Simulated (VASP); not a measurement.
# Ta11Si24 (a cell with a defect) in VASP: a series of runs, part 2 of 2

VASP 6.6.1. Earlier steps stand in the parts before.

### Step 4. Single point, LDA

The input, INCAR:

```
SYSTEM = Ta11Si24
ALGO     = Normal         ! electronic algorithm
EDIFF    = 1E-7           ! SCF threshold, eV
ENCUT    = 520            ! plane-wave cutoff, eV
ISIF     = 2              ! what is computed and relaxed
ISMEAR   = 0              ! smearing method
LASPH    = .TRUE.         ! aspherical terms in the spheres
LCHARG   = .FALSE.        ! write CHGCAR
LREAL    = Auto         
LWAVE    = .FALSE.        ! write WAVECAR
NBANDS   = 132            ! bands
NELECT   = 218.0        
NELM     = 80             ! most SCF steps
PREC     = Accurate       ! precision mode
SIGMA    = 0.02           ! smearing width, eV
```

The input, KPOINTS:

```
k-points
0
G
  2 2 1
  0 0 0
```

The input, POSCAR:

```
Ta11Si24
1.0
   -2.3900000000      4.1396010000      6.5640000000
    4.7800000000      0.0000000000      6.5640000000
    4.7800000000      8.2792030000      0.0000000000
Ta Si
11 24
Direct
   -0.0045046642      0.5059953711     -0.0054290839
    0.4207129236      0.4197675761      0.0386309359
    0.0025647746      0.4970455240      0.4986625955
    0.4194607265      0.4093748920      0.5414998227
    0.3307268699      0.8315627401      0.5880111550
    0.3492160876     -0.1206028944      0.1233144947
    0.9217204721      0.9136506431      0.2919039444
    0.8292710445      0.3374216733      0.3375653133
    0.5007689794      0.0023262370      0.7489224787
    0.9223372599      0.9138088401      0.7930654384
    0.8344008463      0.3342083859      0.8377037527
    0.3264855921      0.1970520374      0.9721031018
    0.0951073378      0.7493781893      0.0464039315
    0.1475035561      0.0114396188      0.3618201090
    0.1729748388      0.3213120290      0.2452586540
    0.7424378173      0.0793999341      0.0527880122
    0.0044112276      0.1654844153      0.0856329139
    0.3336464749      0.1633353959      0.4884037411
    0.0754451459      0.7499546103      0.5449993434
    0.1693832772     -0.0014792553      0.8442656638
    0.1684048420      0.3280285827      0.7440966416
    0.7562419644      0.0745872556      0.5413780781
    0.0031300332      0.1664718864      0.5883699085
    0.8342782118      0.6704527449      0.2397558171
    0.5827491864      0.2377281141      0.2856412490
    0.6634178680      0.5056388048      0.5912316355
    0.6669501126      0.8331911123      0.4991992160
    0.2588040448      0.5874858699      0.2827324704
    0.5065134110      0.6612049010      0.3456212606
    0.8266043366      0.6694937743      0.7413004442
    0.5847948420      0.2564140246      0.7876373713
    0.6590754609      0.5075173179      0.0941051407
    0.6816946045      0.8269923242     -0.0075724278
    0.2569340953      0.5743783666      0.7899717355
    0.5012311141      0.6639276306      0.8290013156
```

The run is started by

```console
$ cat potpaw_LDA.64/Ta_pv/POTCAR potpaw_LDA.64/Si/POTCAR > POTCAR
$ mpirun -np 1 vasp_std > vasp.out
```

Wall time 21 min (1 thread of Intel Xeon 8259CL, shared host); peak memory 0.5 GiB.

The run converged. Its results:

```yaml
Free_energy: -289.5953 eV
Largest_force: 4.513 eV/Å
```

Forces on the atoms (eV/Å):
```
Ta   0.021  0.047  0.151
Ta   0.210  0.022  0.370
Ta   0.061  0.176  0.159
Ta  -0.009 -0.046  0.005
Ta   0.212  0.301 -0.018
Ta  -2.070 -2.530 -3.111
Ta   0.146  0.004 -0.031
Ta  -0.022  0.085  0.099
Ta   0.012 -0.050  0.143
Ta   0.121  0.238  0.039
Ta   0.127  0.051  0.026
Si   0.007  0.853 -0.098
Si   0.208 -0.007  0.175
Si  -0.867 -0.071  0.573
Si   0.128  0.188  0.242
Si   0.080 -0.001  0.159
Si   0.139 -0.201 -0.020
Si  -0.057 -0.098 -0.062
Si   0.124 -0.042  0.209
Si   0.145  0.223  0.104
Si   0.072  0.283  0.101
Si  -0.034  0.024  0.000
Si  -0.045 -0.129  0.007
Si  -0.070  0.259  0.145
Si   0.099 -0.014  0.100
Si   0.028 -0.008 -0.009
Si  -0.017 -0.063 -0.086
Si   0.048  0.290 -0.067
Si   0.515 -0.328  0.295
Si   0.045  0.079  0.103
Si   0.109  0.115 -0.049
Si   0.057  0.059  0.061
Si   0.529  0.234  0.068
Si  -0.019  0.044 -0.035
Si  -0.034  0.010  0.255
```

Levels at points of the mesh, in eV from the Fermi level:
```csv
k point,band 105,band 106,band 107,band 108,band 109,band 110,band 111,band 112,band 113,band 114
"(0.00, 0.00, 0.00)",-1.04,-0.88,-0.58,-0.38,0.01,0.04,0.48,0.66,0.76,0.83
"(0.50, 0.00, 0.00)",-0.89,-0.70,-0.53,-0.25,-0.22,-0.07,0.21,0.27,0.50,0.76
"(0.00, 0.50, 0.00)",-0.83,-0.79,-0.53,-0.35,-0.09,-0.01,0.10,0.48,0.59,0.95
"(0.50, 0.50, 0.00)",-0.62,-0.39,-0.25,-0.16,0.10,0.13,0.35,0.54,0.74,0.90
```

Caveat: the k points lie up to 0.70 Å⁻¹ apart; the cell carries a net charge on a neutralising background, which shifts energy and pressure; the cell is charged against a uniform background, so pressure and absolute levels hang on convention; spin-orbit coupling is left out, which moves the levels of the heavy elements.

### Step 5. Single point, LDA

The input, INCAR:

```
PREC = Accurate ; ENCUT = 520
EDIFF = 1E-7 ; ISMEAR = 0
SIGMA = 0.02 ; LREAL = Auto
LASPH = T ; NELM = 60
ALGO = Normal ; ISIF = 2
LWAVE = F ; LCHARG = F
GGA = CA ; NELECT = 218.0
NBANDS = 132
```

The input, KPOINTS:

```
Automatic mesh
0
Gamma
  2 2 1
```

The input, POSCAR:

```
Ta11Si24
1.0
   -2.3900000000      4.1396010000      6.5640000000
    4.7800000000      0.0000000000      6.5640000000
    4.7800000000      8.2792030000      0.0000000000
Ta Si
11 24
Direct
   -0.0035320446      0.5069755242     -0.0049831783
    0.4203825061      0.4207201751      0.0385754712
    0.0020095010      0.4979176776      0.4988245206
    0.4203184004      0.4096799238      0.5400960128
    0.3308675727      0.8307838593      0.5886787973
    0.3347888771     -0.1476653244      0.1007003487
    0.9194795389      0.9149674446      0.2929346679
    0.8310783826      0.3365992530      0.3368939132
    0.5012879057      0.0031558786      0.7478397479
    0.9203897785      0.9127420009      0.7942219260
    0.8327597882      0.3344260741      0.8370130250
    0.3301129825      0.1841650492      0.9836322370
    0.0903483736      0.7531721932      0.0452072237
    0.1665377127      0.0028608248      0.3468695378
    0.1733091650      0.3265534188      0.2475614147
    0.7411066675      0.0814122235      0.0520331605
    0.0023624937      0.1671902181      0.0833535811
    0.3322384217      0.1631191347      0.4877168125
    0.0743070803      0.7540664724      0.5436435531
    0.1673488062      0.0007780981      0.8445006983
    0.1691804666      0.3274938173      0.7474200561
    0.7569058219      0.0739209606      0.5405388541
    0.0018111455      0.1655671299      0.5861451374
    0.8363557732      0.6688367924      0.2412170356
    0.5823761699      0.2391174315      0.2855139588
    0.6627543521      0.5042848009      0.5901697810
    0.6651290728      0.8331233647      0.4991185776
    0.2586202426      0.5812300012      0.2881577351
    0.4999128281      0.6724703224      0.3403417402
    0.8276416002      0.6692377417      0.7421504225
    0.5819379563      0.2561490333      0.7899726645
    0.6604777098      0.5063743621      0.0932628191
    0.6719616494      0.8319959983     -0.0002396506
    0.2569588126      0.5729951789      0.7904969889
    0.5029220483      0.6655567756      0.8294188929
```

The run is started by

```console
$ cat potpaw_LDA.64/Ta_pv/POTCAR potpaw_LDA.64/Si/POTCAR > POTCAR
$ mpirun -np 1 vasp_std > vasp.out
```

It took 20 min on 1 thread of Intel Xeon 8259CL, shared host; peak memory 0.5 GiB.

The run converged. Its results:

```
Free energy   : -291.4818 eV
Largest force : 2.071 eV/Å
```

Forces in eV/Å, atoms in the order of the input:
```
Ta   0.045  0.088  0.114
Ta   0.053  0.034  0.058
Ta   0.054  0.023  0.058
Ta  -0.013 -0.010  0.078
Ta   0.013  0.064  0.024
Ta  -1.025 -1.211 -1.332
Ta   0.112  0.031  0.009
Ta  -0.040  0.039  0.074
Ta   0.012  0.009  0.086
Ta   0.049  0.041 -0.058
Ta   0.032 -0.021 -0.014
Si  -0.056  0.594 -0.267
Si   0.149 -0.120  0.010
Si  -0.772 -0.191  0.396
Si   0.190  0.153  0.226
Si   0.061 -0.020  0.058
Si   0.028 -0.111  0.029
Si   0.005 -0.032 -0.010
Si   0.103 -0.050  0.143
Si   0.109  0.008  0.052
Si   0.081  0.207  0.048
Si  -0.030  0.019  0.044
Si  -0.053 -0.091 -0.032
Si  -0.003  0.134  0.056
Si   0.061  0.017  0.059
Si  -0.026 -0.024 -0.022
Si   0.038 -0.007 -0.019
Si  -0.002  0.261 -0.174
Si   0.243 -0.332  0.212
Si   0.025  0.090  0.070
Si   0.115  0.074 -0.064
Si  -0.040  0.035  0.053
Si   0.445  0.149 -0.119
Si  -0.011  0.060  0.000
Si   0.048  0.090  0.155
```

Levels at points of the mesh, in eV from the Fermi level:
| k point | band 107 | band 108 | band 109 | band 110 | band 111 | band 112 |
| --- | --- | --- | --- | --- | --- | --- |
| (0.00, 0.00, 0.00) | -0.52 | -0.20 | -0.01 | 0.03 | 0.21 | 0.54 |
| (0.50, 0.00, 0.00) | -0.55 | -0.34 | -0.05 | 0.00 | 0.22 | 0.29 |
| (0.00, 0.50, 0.00) | -0.50 | -0.46 | -0.06 | -0.01 | 0.10 | 0.40 |
| (0.50, 0.50, 0.00) | -0.28 | -0.17 | 0.09 | 0.24 | 0.37 | 0.82 |

Caveat: the k points lie up to 0.70 Å⁻¹ apart; the cell carries a net charge on a neutralising background, which shifts energy and pressure; the cell is charged against a uniform background, so pressure and absolute levels hang on convention; spin-orbit coupling is left out, which moves the levels of the heavy elements.

### Step 6. Single point, LDA

The input, INCAR:

```
ALGO = Normal
EDIFF = 1E-7
ENCUT = 520
ISIF = 2
ISMEAR = 0
LASPH = T
LCHARG = T
LELF = T
LREAL = Auto
LVHAR = T
LWAVE = F
NBANDS = 132
NELECT = 218.0
NELM = 60
PREC = Accurate
SIGMA = 0.02
```

The input, KPOINTS:

```
k-points
0
Gamma
  2 2 1
```

The input, POSCAR:

```
Ta11Si24
1.0
   -2.3900000000      4.1396010000      6.5640000000
    4.7800000000      0.0000000000      6.5640000000
    4.7800000000      8.2792030000      0.0000000000
Ta Si
11 24
Direct
    0.0008107206      0.4988480241      0.0001157044
    0.4134962509      0.4140936333      0.0415494712
    0.0006817695      0.5014183219      0.4999066633
    0.4169316750      0.4188797205      0.5388754475
    0.3309617569      0.8316410767      0.5842082118
    0.5001309025      0.0039373486      0.2488864708
    0.9123751118      0.9173383252      0.2925916993
    0.8297022957      0.3353330486      0.3355898565
    0.5059298565      0.0000456158      0.7494672205
    0.9207761598      0.9134976062      0.7939726913
    0.8383248838      0.3317074135      0.8299368276
    0.3379907783      0.1478975520      1.0056076698
    0.0942548797      0.7525610861      0.0455044291
    0.1683723090     -0.0006053985      0.3310520133
    0.1688875098      0.3317633128      0.2572444588
    0.7579691008      0.0754426908      0.0393347466
   -0.0021379297      0.1644942673      0.0801792365
    0.3292945374      0.1697508618      0.4942677458
    0.0748008469      0.7587712129      0.5406687503
    0.1716652770      0.0006401770      0.8404045954
    0.1709729137      0.3318095361      0.7529702262
    0.7602487681      0.0768316706      0.5412847637
    0.0050637207      0.1640947193      0.5793555511
    0.8324097767      0.6693182855      0.2420658916
    0.5765685488      0.2580935475      0.2905949110
    0.6637643641      0.5045103160      0.5864486442
    0.6665134237      0.8302841083      0.5055592144
    0.2501073621      0.5970640273      0.2791197793
    0.5011570039      0.6701362624      0.3222125325
    0.8321035358      0.6695355562      0.7460195590
    0.5762166825      0.2600543413      0.7924357991
    0.6622134931      0.5006803217      0.0877674290
    0.6525021183      0.8348952004      0.0019514654
    0.2595104893      0.5734171463      0.7923450022
    0.4990069551      0.6676138554      0.8324898314
```

Potentials or basis: VASP PAW LDA potentials, release 64 (Ta_pv, Si).

The run is started by

```console
$ cat potpaw_LDA.64/Ta_pv/POTCAR potpaw_LDA.64/Si/POTCAR > POTCAR
$ mpirun -np 1 vasp_std > vasp.out
```

OUTCAR:

```text
EDIFF = 1E-7
   ENCUT = 520
   ISIF = 2
   ISMEAR = 0
   LASPH = T
   LREAL = Auto
   NELECT = 218.0
   NELM = 60
   PREC = Accurate

 ion  position               nearest neighbor table
   1  0.001  0.499  0.000-  34 2.60  17 2.60  32 2.62  13 2.69  24 2.71  21 2.74  30 2.80  15 2.82
                            33 2.83  12 2.85   2 3.20  10 3.22  11 3.24   8 3.26
   2  0.413  0.414  0.042-  15 2.59  32 2.62  35 2.62  12 2.65  31 2.70  34 2.70  13 2.73  28 2.73
                            25 2.74  16 2.83   6 3.19   1 3.20  11 3.30
   3  0.001  0.501  0.500-  19 2.59  23 2.60  26 2.60  28 2.68  15 2.71  30 2.73  18 2.73  27 2.75
                            21 2.80  24 2.83  11 3.21   7 3.23   4 3.23   8 3.25
   4  0.417  0.419  0.539-  26 2.60  21 2.60  18 2.62  29 2.63  25 2.72  34 2.74  31 2.76  19 2.82
                            22 2.84  28 2.84   8 3.20   5 3.22   3 3.23   9 3.26
   5  0.331  0.832  0.584-  19 2.59  34 2.59  27 2.60  18 2.62  23 2.73  26 2.73  35 2.75  14 2.77
                            20 2.82  29 2.84  10 3.21   4 3.22   6 3.28   9 3.29
   6  0.500  0.004  0.249-  25 2.58  29 2.59  14 2.59  16 2.60  12 2.69  18 2.72  15 2.73  33 2.75
                            24 2.76  27 2.81   2 3.19   7 3.20   5 3.28
   7  0.912  0.917  0.293-  24 2.59  17 2.60  27 2.60  14 2.61  22 2.72  19 2.73  28 2.73  13 2.73
[... 320 lines left out ...]
      4     -25.2696      2.00000
      5     -25.2481      2.00000
      6     -25.2208      2.00000
[... 485 lines left out ...]
    120      11.0385      0.00000
    121      11.0606      0.00000
 [bands above 121 left out]

------------------------ aborting loop because EDIFF is reached ----------------------------------------

  FORCE on cell =-STRESS in cart. coord.  units (eV):
  Direction    XX          YY          ZZ          XY          YZ          ZX
  --------------------------------------------------------------------------------------
  -------------------------------------------------------------------------------------
  Total       -7.8438787    -16.6637595      0.6405254     -1.5467325      0.5261231      0.6941371
  in kB      -24.1894766    -51.3888132      1.9752950     -4.7699168      1.6224935      2.1406264
  external PRESSURE =     -24.5343316 kB  Pullay stress =       0.0000000 kB

 VOLUME and BASIS-vectors are now :
 -----------------------------------------------------------------------------
  energy-cutoff  :      520.00
  volume of cell :      519.54
      direct lattice vectors                 reciprocal lattice vectors
    -2.390000000  4.139601000  6.564000000    -0.104602514  0.060392288  0.076173068
     4.780000000  0.000000000  6.564000000     0.104602514 -0.060392288  0.076173063
     4.780000000  8.279203000  0.000000000     0.052301250  0.090588433 -0.038086529

 POSITION                                       TOTAL-FORCE (eV/Angst)
 -----------------------------------------------------------------------------------
      2.38311      0.00431      3.27976        -0.006268     -0.002728      0.002215
      1.18972      2.05571      5.43230         0.002171     -0.003178     -0.008151
      4.78470      4.14165      3.29578        -0.001707      0.001084     -0.000971
      3.58160      6.18739      5.48627         0.004335     -0.002955     -0.001933
      5.97676      6.20683      7.63132         0.000970      0.007953      0.001229
      0.01318      4.13092      3.30870        -0.008992      0.007609      0.001987
[... 27 lines left out ...]
      5.90811      7.63426      5.46734        -0.001209      0.008177      0.001066
      5.97787      8.95804      7.65770        -0.009323      0.003607     -0.002100
 -----------------------------------------------------------------------------------
    total drift:                               -0.005495      0.001371     -0.011896

  FREE ENERGIE OF THE ION-ELECTRON SYSTEM (eV)
  ---------------------------------------------------
  free  energy   TOTEN  =      -292.0916091116 eV

  energy  without entropy=     -292.0912243598  energy(sigma->0) =     -292.09141674
```

stdout:

```text
POSCAR found type information on POSCAR TaSi
 POSCAR found :  2 types and      35 ions
 scaLAPACK will be used
 LDA part: xc-table for (Slater(with rela. corr.)+CA(PZ))
 , standard interpolation
 -----------------------------------------------------------------------------
|                                                                             |
|           W    W    AA    RRRRR   N    N  II  N    N   GGGG   !!!           |
[... 15 lines left out ...]

 POSCAR, INCAR and KPOINTS ok, starting setup
 FFT: planning ... GRIDC
 FFT: planning ... GRID_SOFT
 FFT: planning ... GRID
 WAVECAR not read
 entering main loop
 the old and the new charge density differ
 old charge density:   217.00000 new  218.00000
    0.596E+01
```

Wall time 9.5 min (1 thread of Intel Xeon Platinum 8259CL at 2.50GHz (Skylake/Cascade Lake), shared host); peak memory 0.5 GiB.

What came out:

| Quantity | Value |
| --- | --- |
| Free energy | -292.0916 eV |
| Largest force | 0.031 eV/Å |

Forces in eV/Å, atoms in the order of the input:
```
Ta  -0.006 -0.003  0.002
Ta   0.002 -0.003 -0.008
Ta  -0.002  0.001 -0.001
Ta   0.004 -0.003 -0.002
Ta   0.001  0.008  0.001
Ta  -0.009  0.008  0.002
Ta  -0.006 -0.003  0.012
Ta  -0.002  0.000  0.000
Ta   0.011  0.004 -0.010
Ta  -0.005  0.005  0.007
Ta   0.005 -0.006 -0.003
Si  -0.002 -0.006 -0.007
Si   0.001  0.002  0.009
Si   0.009  0.003  0.003
Si  -0.004  0.008  0.003
Si  -0.004  0.004 -0.001
Si  -0.001  0.001  0.005
Si   0.008 -0.003  0.004
Si  -0.001 -0.003  0.001
Si   0.001  0.002  0.004
Si  -0.008  0.012  0.001
Si  -0.006  0.007  0.000
Si  -0.006 -0.007  0.005
Si   0.000 -0.005 -0.006
Si   0.000 -0.002 -0.003
Si   0.007  0.000 -0.002
Si  -0.002  0.001 -0.001
Si  -0.004 -0.003  0.015
Si  -0.018 -0.024 -0.006
Si   0.008 -0.001 -0.003
Si   0.003 -0.004 -0.001
Si   0.028  0.000 -0.003
Si   0.006  0.002 -0.016
Si  -0.001  0.008  0.001
Si  -0.009  0.004 -0.002
```

Caveat: the k points lie up to 0.70 Å⁻¹ apart; the cell carries a net charge on a neutralising background, which shifts energy and pressure; the cell is charged against a uniform background, so pressure and absolute levels hang on convention; spin-orbit coupling is left out, which moves the levels of the heavy elements.
